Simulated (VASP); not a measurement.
The system is LaRh3C.

```
CELL_PARAMETERS angstrom
4.26694 0.00000 0.00000
0.00000 4.26694 0.00000
0.00000 0.00000 4.26694
ATOMIC_POSITIONS crystal
La 0.50000 0.50000 0.50000
Rh 0.50000 0.00000 0.00000
Rh 0.00000 0.50000 0.00000
Rh 0.00000 0.00000 0.50000
C 0.00000 0.00000 0.00000
```

The cell is a database's computed one.

```yaml
Program: VASP 6.6.1
Task: relaxation of cell and atoms
Functional: LDA
Potentials_or_basis: VASP PAW LDA potentials, release 64 (La, Rh_pv, C)
Cutoff: 600 eV
k_mesh: 6 × 6 × 6
Occupations: gaussian, width 0.03 eV
Spin: no spin polarisation
```

At the start: pressure -12.9 GPa; volume 15.54 Å³/atom.

Q: Where does the relaxation end?

A: Over 4 steps the energy falls by 44.9 meV/atom and the volume is 14.49 Å³/atom (-6.7 %); space group Pm-3m (No. 221, to 0.05 Å).

Step by step:
```csv
step,energy change (eV),largest force (eV/Å),pressure (GPa),volume (Å³)
1,0.0000,0.0000,-12.85,77.69
2,0.5132,0.0000,33.20,64.50
3,-0.2244,0.0000,-0.54,72.62
4,-0.2246,0.0000,-0.10,72.47
```

Final structure:
```
CELL_PARAMETERS angstrom
4.16927 0.00000 0.00000
0.00000 4.16927 0.00000
0.00000 0.00000 4.16927
ATOMIC_POSITIONS crystal
La 0.50000 0.50000 0.50000
Rh 0.50000 0.00000 0.00000
Rh 0.00000 0.50000 0.00000
Rh 0.00000 0.00000 0.50000
C 0.00000 0.00000 0.00000
```

The LDA cell relaxation behind this (5 atoms in its input) took 96 s of wall time on one MPI rank of Intel Xeon 6975P-C (Granite Rapids). The command was `mpirun -np 1 vasp_std > vasp.out`. The host was shared with other jobs, which can slow a run.
